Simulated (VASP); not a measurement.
# CsLaCdTe3 (Cmcm) in VASP: single point with r2SCAN

Aim: the single point of CsLaCdTe3 with r2SCAN.

Everything below comes from runs of VASP 6.6.1. Logs are shortened: lines on timing, memory, paths and dates and some standing lists are left out, and cuts for length are marked.

### 1 The cell of the first run

It takes space group Cmcm (No. 63, orthorhombic). The conventional cell has a = 4.792 Å, b = 17.375 Å, c = 12.541 Å, α = 90.00°, β = 90.00°, γ = 90.00°. Within 5.5 Å of Cs (site symmetry m2m) lie 9 Te at 4.02 to 5.46 Å and 3 Cd at 4.46 to 4.93 Å and 2 Cs at 4.79 Å and 2 La at 5.37 Å. Within 4.3 Å of La (site symmetry 2/m) lie 6 Te at 3.27 to 3.32 Å and 4 Cd at 3.99 Å. Within 3.7 Å of Cd (site symmetry m2m) lie 4 Te at 2.82 to 2.94 Å. Within 4.1 Å of Te (site symmetry m2m) lie 2 Cd at 2.94 Å and 2 La at 3.32 Å and 2 Cs at 4.02 Å. Te (site symmetry m) has 1 Cd at 2.82 Å and 2 La at 3.27 Å within 3.7 Å.

### 2 Single point, r2SCAN

POSCAR reads:

```
CsLaCdTe3
1.0
    2.3959656600     -8.6875352600      0.0000000000
    2.3959656600      8.6875352600      0.0000000000
    0.0000000000      0.0000000000     12.5413945400
Cs La Cd Te
2 2 2 6
Direct
    0.2510032615      0.7489967385      0.2500000000
    0.7489967385      0.2510032615      0.7500000000
    0.0000000000      0.0000000000      0.5000000000
    0.0000000000      0.0000000000      0.0000000000
    0.5344567484      0.4655432516      0.2500000000
    0.4655432516      0.5344567484      0.7500000000
    0.9367959060      0.0632040940      0.2500000000
    0.0632040940      0.9367959060      0.7500000000
    0.6205658017      0.3794341983      0.4406251230
    0.3794341983      0.6205658017      0.9406251230
    0.3794341983      0.6205658017      0.5593748770
    0.6205658017      0.3794341983      0.0593748770
```

INCAR.step1 reads:

```
PREC = Accurate
ENCUT = 550
ISMEAR = -1
SIGMA = 0.02
LREAL = False
LASPH = True
NELM = 200
NBANDS = 62
GGA = PE
ALGO = Normal
EDIFF = 1E-5
LWAVE = True
LCHARG = False
GGA_COMPAT = False
LMAXMIX = 6
KPAR = 4
```

INCAR.step2 reads:

```
PREC = Accurate
ENCUT = 550
EDIFF = 1E-6
ISMEAR = -1
SIGMA = 0.02
LREAL = False
LASPH = True
NELM = 200
ALGO = Normal
ISIF = 2
LWAVE = False
LCHARG = False
METAGGA = R2SCAN
LMIXTAU = True
NBANDS = 62
ISTART = 1
GGA_COMPAT = False
LMAXMIX = 6
KPAR = 4
```

KPOINTS reads:

```
regular mesh
0
Gamma
  6 6 4
```

Potentials or basis: VASP PAW PBE potentials, release 64 (Cs_sv, La, Cd, Te).

On the command line:

```sh
$ cat potpaw_PBE.64/Cs_sv/POTCAR potpaw_PBE.64/La/POTCAR potpaw_PBE.64/Cd/POTCAR potpaw_PBE.64/Te/POTCAR > POTCAR
$ cp INCAR.step1 INCAR
$ mpirun -np 4 vasp_std > vasp.out
$ cp INCAR.step2 INCAR
$ mpirun -np 4 vasp_std > vasp.out
```

OUTCAR:

```text
PREC = Accurate
   ENCUT = 550
   EDIFF = 1E-6
   ISMEAR = -1
   LREAL = False
   LASPH = True
   NELM = 200
   ISIF = 2
   METAGGA = R2SCAN
   ISTART = 1

 ion  position               nearest neighbor table
   1  0.251  0.749  0.250-
   2  0.749  0.251  0.750-
   3  0.000  0.000  0.500-   9 3.27  11 3.27   9 3.27  11 3.27   7 3.32   8 3.32
   4  0.000  0.000  0.000-  12 3.27  10 3.27  12 3.27  10 3.27   7 3.32   8 3.32
   5  0.534  0.466  0.250-   9 2.82  12 2.82   7 2.94   7 2.94
   6  0.466  0.534  0.750-  10 2.82  11 2.82   8 2.94   8 2.94
   7  0.937  0.063  0.250-   5 2.94   5 2.94   4 3.32   3 3.32
   8  0.063  0.937  0.750-   6 2.94   6 2.94   4 3.32   3 3.32
   9  0.621  0.379  0.441-   5 2.82   3 3.27   3 3.27
  10  0.379  0.621  0.941-   6 2.82   4 3.27   4 3.27
  11  0.379  0.621  0.559-   6 2.82   3 3.27   3 3.27
  12  0.621  0.379  0.059-   5 2.82   4 3.27   4 3.27

  LATTYP: Found a base centered orthorhombic cell.
 ALAT       =     4.7919313200
 B/A-ratio  =     3.6259014080
 C/A-ratio  =     2.6171899601

  Lattice vectors:

 A1 = (   2.3959656600,  -8.6875352600,   0.0000000000)
 A2 = (   2.3959656600,   8.6875352600,   0.0000000000)
 A3 = (   0.0000000000,   0.0000000000,  12.5413945400)

Analysis of symmetry for initial positions (statically):
=====================================================================
 Subroutine PRICEL returns:
 Original cell was already a primitive cell.

 Routine SETGRP: Setting up the symmetry group for a
 base centered orthorhombic supercell.

 Subroutine GETGRP returns: Found  8 space group operations
 (whereof  4 operations were pure point group operations)
 out of a pool of  8 trial point group operations.

The static configuration has the point symmetry C_2h.
 The point group associated with its full space group is D_2h.

Analysis of symmetry for dynamics (positions and initial velocities):
=====================================================================
 Subroutine PRICEL returns:
 Original cell was already a primitive cell.

 Routine SETGRP: Setting up the symmetry group for a
 base centered orthorhombic supercell.

 Subroutine GETGRP returns: Found  8 space group operations
 (whereof  4 operations were pure point group operations)
 out of a pool of  8 trial point group operations.

The dynamic configuration has the point symmetry C_2h.
 The point group associated with its full space group is D_2h.

 Subroutine INISYM returns: Found  8 space group operations
 (whereof  4 operations are pure point group operations),
 and found     1 'primitive' translations

----------------------------------------------------------------------------------------

                                     Primitive cell

  volume of cell :     522.0992

  direct lattice vectors                    reciprocal lattice vectors
     2.395965660 -8.687535260  0.000000000     0.208684126 -0.057553723  0.000000000
     2.395965660  8.687535260  0.000000000     0.208684126  0.057553723  0.000000000
     0.000000000  0.000000000 12.541394540     0.000000000  0.000000000  0.079735949

  length of vectors
     9.011876627  9.011876627 12.541394540     0.216475162  0.216475162  0.079735949

  position of ions in fractional coordinates (direct lattice)
     0.251003262  0.748996738  0.250000000
     0.748996738  0.251003262  0.750000000
     0.000000000  0.000000000  0.500000000
     0.000000000  0.000000000  0.000000000
     0.534456748  0.465543252  0.250000000
     0.465543252  0.534456748  0.750000000
     0.936795906  0.063204094  0.250000000
     0.063204094  0.936795906  0.750000000
     0.620565802  0.379434198  0.440625123
     0.379434198  0.620565802  0.940625123
     0.379434198  0.620565802  0.559374877
     0.620565802  0.379434198  0.059374877

  ion indices of the primitive-cell ions
   primitive index   ion index
                 1           1
                 2           2
                 3           3
                 4           4
                 5           5
                 6           6
                 7           7
                 8           8
                 9           9
                10          10
                11          11
                12          12

----------------------------------------------------------------------------------------

 KPOINTS: regular mesh

Automatic generation of k-mesh.
 Grid dimensions read from file:
 generate k-points for:    6    6    4

 Generating k-lattice:

  Cartesian coordinates                     Fractional coordinates (reciprocal lattice)
     0.034780688 -0.009592287  0.000000000     0.166666667  0.000000000  0.000000000
     0.034780688  0.009592287  0.000000000     0.000000000  0.166666667  0.000000000
     0.000000000  0.000000000  0.019933987     0.000000000  0.000000000  0.250000000

  Length of vectors
     0.036079194  0.036079194  0.019933987

  Shift w.r.t. Gamma in fractional coordinates (k-lattice)
     0.000000000  0.000000000  0.000000000

 Subroutine IBZKPT returns following result:
 ===========================================

 Found     39 irreducible k-points:

 Following reciprocal coordinates:
            Coordinates               Weight
  0.000000  0.000000  0.000000      1.000000
  0.166667  0.000000  0.000000      4.000000
  0.333333  0.000000  0.000000      4.000000
  0.500000  0.000000  0.000000      2.000000
  0.166667  0.166667  0.000000      2.000000
  0.333333  0.166667  0.000000      4.000000
[... 16 lines left out ...]
  0.333333  0.333333  0.250000      4.000000
  0.500000  0.333333  0.250000      8.000000
 [... further k-points ...]
   k-points           NKPTS =     39   k-points in BZ     NKDIM =     39   number of bands    NBANDS=     62
   number of dos      NEDOS =    301   number of ions     NIONS =     12
   total plane-waves  NPLWV = 470400
   dimension x,y,z NGX =    70 NGY =   70 NGZ =   96
   dimension x,y,z NGXF=   140 NGYF=  140 NGZF=  192
   ions per type =               2   2   2   6
   NGX,Y,Z   is equivalent  to a cutoff of  12.91, 12.91, 12.73 a.u.
   NGXF,Y,Z  is equivalent  to a cutoff of  25.83, 25.83, 25.45 a.u.
 SYSTEM =  unknown system
   PREC   = accura    normal or accurate (medium, high low for compatibility)
   ISTART =      1    job   : 0-new  1-cont  2-samecut
   ICHARG =      0    charge: 1-file 2-atom 10-const
   ISPIN  =      1    spin polarized calculation?
   LNONCOLLINEAR =      F non collinear calculations
   LSORBIT =      F    spin-orbit coupling
   LASPH  =      T    aspherical Exc in radial PAW
   ENCUT  =  550.0 eV  40.42 Ry    6.36 a.u.  17.23 17.23 23.98*2*pi/ulx,y,z
   NELM   =    200;   NELMIN=  2; NELMDL=  0     # of ELM steps
   EDIFF  = 0.1E-05   stopping-criterion for ELM
   LREAL  =      F    real-space projection
   EDIFFG = 0.1E-04   stopping-criterion for IOM
   NSW    =      0    number of steps for IOM
   IBRION =     -1    ionic relax: 0-MD 1-quasi-New 2-CG
   NFREE  =      0    steps in history (QN), initial steepest desc. (CG)
   ISIF   =      2    stress and relaxation
   ISYM   =      2    0-nonsym 1-usesym 2-fastsym
   POTIM  = 0.5000    time-step for ionic-motion
   TEBEG  =    0.0;   TEEND  =   0.0 temperature during run
   PSTRESS=    0.0 pullay stress
   NELECT =     100.0000    total number of electrons
   NUPDOWN=      -1.0000    fix difference up-down
   EMIN   =  10.00;   EMAX   =-10.00  energy-range for DOS
   EFERMI =   0.00;   METHOD = LEGACY
   ISMEAR =    -1;   SIGMA  =   0.02  broadening in eV -4-tet -1-fermi 0-gaus
   EFERMI_NEDOS =   21; number of points for ismear=-14 and -15
   IALGO  =     38    algorithm
   IMIX   =      4    mixing-type and parameters
     AMIX     =   0.40;   BMIX     =  1.00
     AMIX_MAG =   1.60;   BMIX_MAG =  1.00
  volume/ion in A,a.u.               =      43.51       293.61
  Fermi-wavevector in a.u.,A,eV,Ry     =   0.943678  1.783293 12.116371  0.890528
  Thomas-Fermi vector in A             =   2.071409
   LORBIT       =      0    0 simple, 1 ext, 2 COOP (PROOUT), +10 PAW based schemes
   METAGGA = R2SCAN    functional components
   LHFCALC =     F    Hartree Fock is set to
   AEXX    =    0.0000 exact exchange contribution
   IVDW    =     0    specifies the selected vdW correction
   LEPSILON=     F    determine dielectric tensor
   LRPA    =     F    only Hartree local field effects (RPA)
 non-spin polarized calculation
  energy-cutoff  :      550.00
  volume of cell :      522.10
 maximum number of plane-waves:     15324
 NGX is ok and might be reduce to    70
   NGX = 35   NGY = 35   NGZ = 47

 number of electron     100.0000004 magnetization

 Free energy of the ion-electron system (eV)
  ---------------------------------------------------
  ext. energy  EPLUGINS =         0.00000000
  ---------------------------------------------------
  free energy    TOTEN  =      -318.82348062 eV

  energy without entropy =     -318.82348062  energy(sigma->0) =     -318.82348062

 E-fermi :   2.5741     XC(G=0):  -8.3141

 val. band max:        2.1010991134   @ k =   0.0000   0.0000   0.0000
 cond. band min:       4.2536619004   @ k =   0.0000   0.0000   0.0000
 fundamental gap:      2.1525627870
 Fermi energy:         2.5740674028

 k-point     1 :       0.0000    0.0000    0.0000
  band No.  band energies     occupation
      1     -31.3139      2.00000
      2     -31.3138      2.00000
      3     -19.8201      2.00000
      4     -19.8198      2.00000
      5     -14.6685      2.00000
      6     -14.6338      2.00000
[... 54 lines left out ...]
     61       5.0775      0.00000
     62       5.1595      0.00000

 k-point     2 :       0.1667    0.0000    0.0000
  band No.  band energies     occupation
      1     -31.3130      2.00000
      2     -31.3128      2.00000
      3     -19.8168      2.00000
      4     -19.8166      2.00000
      5     -14.6648      2.00000
      6     -14.6304      2.00000
[... 1429 lines left out ...]
      6     -14.6354      2.00000
[... 54 lines left out ...]
     61       5.0811      0.00000
     62       5.1168      0.00000

 [... further k-points ...]

------------------------ aborting loop because EDIFF is reached ----------------------------------------

  FORCE on cell =-STRESS in cart. coord.  units (eV):
  Direction    XX          YY          ZZ          XY          YZ          ZX
  --------------------------------------------------------------------------------------
  -------------------------------------------------------------------------------------
  Total       -3.5251246     -1.9193123     -3.4103880      0.0000000      0.0000000      0.0000000
  in kB      -10.8176283     -5.8898365    -10.4655335      0.0000000      0.0000000      0.0000000
  external PRESSURE =      -9.0576661 kB  Pullay stress =       0.0000000 kB

 VOLUME and BASIS-vectors are now :
 -----------------------------------------------------------------------------
  energy-cutoff  :      550.00
  volume of cell :      522.10
      direct lattice vectors                 reciprocal lattice vectors
     2.395965660 -8.687535260  0.000000000     0.208684126 -0.057553723  0.000000000
     2.395965660  8.687535260  0.000000000     0.208684126  0.057553723  0.000000000
     0.000000000  0.000000000 12.541394540     0.000000000  0.000000000  0.079735949

 POSITION                                       TOTAL-FORCE (eV/Angst)
 -----------------------------------------------------------------------------------
      2.39597      4.32634      3.13535         0.000000      0.002049      0.000000
      2.39597     -4.32634      9.40605         0.000000     -0.002049      0.000000
      0.00000      0.00000      6.27070        -0.000000     -0.000000      0.000000
      0.00000      0.00000      0.00000         0.000000     -0.000000      0.000000
      2.39597     -0.59869      3.13535         0.000000      0.011119     -0.000000
      2.39597      0.59869      9.40605         0.000000     -0.011119      0.000000
      2.39597     -7.58936      3.13535         0.000000      0.007472      0.000000
      2.39597      7.58936      9.40605         0.000000     -0.007472     -0.000000
      2.39597     -2.09484      5.52605         0.000000     -0.006467      0.021997
      2.39597      2.09484     11.79675         0.000000      0.006467      0.021997
      2.39597      2.09484      7.01534         0.000000      0.006467     -0.021997
      2.39597     -2.09484      0.74464         0.000000     -0.006467     -0.021997
 -----------------------------------------------------------------------------------
    total drift:                               -0.000000      0.000000      0.000000

  FREE ENERGIE OF THE ION-ELECTRON SYSTEM (eV)
  ---------------------------------------------------
  free  energy   TOTEN  =      -318.8234806227 eV

  energy  without entropy=     -318.8234806227  energy(sigma->0) =     -318.82348062
```

It took 55 min on 4 MPI ranks of Intel Xeon 6975P-C (Granite Rapids), shared host; peak memory 2 GiB.

What came out:

```yaml
Free_energy: -318.8235 eV
Pressure: -0.9 GPa
Largest_force: 0.023 eV/Å
Band_gap_on_the_k_mesh: 2.15 eV
```

Forces in eV/Å, atoms in the order of the input:
```
Cs   0.000  0.002  0.000
Cs   0.000 -0.002  0.000
La   0.000  0.000  0.000
La   0.000  0.000  0.000
Cd   0.000  0.011  0.000
Cd   0.000 -0.011  0.000
Te   0.000  0.007  0.000
Te   0.000 -0.007  0.000
Te   0.000 -0.006  0.022
Te   0.000  0.006  0.022
Te   0.000  0.006 -0.022
Te   0.000 -0.006 -0.022
```

Stress tensor (GPa, compression positive):
```
-1.08  0.00  0.00
 0.00 -0.59  0.00
 0.00  0.00 -1.05
```

Caveat: the PAW data sets were made with another functional, which shifts forces and pressure a little; spin-orbit coupling is left out, which moves the levels of the heavy elements. r2SCAN opens gaps a little over a GGA but as a rule still falls short of measured ones.
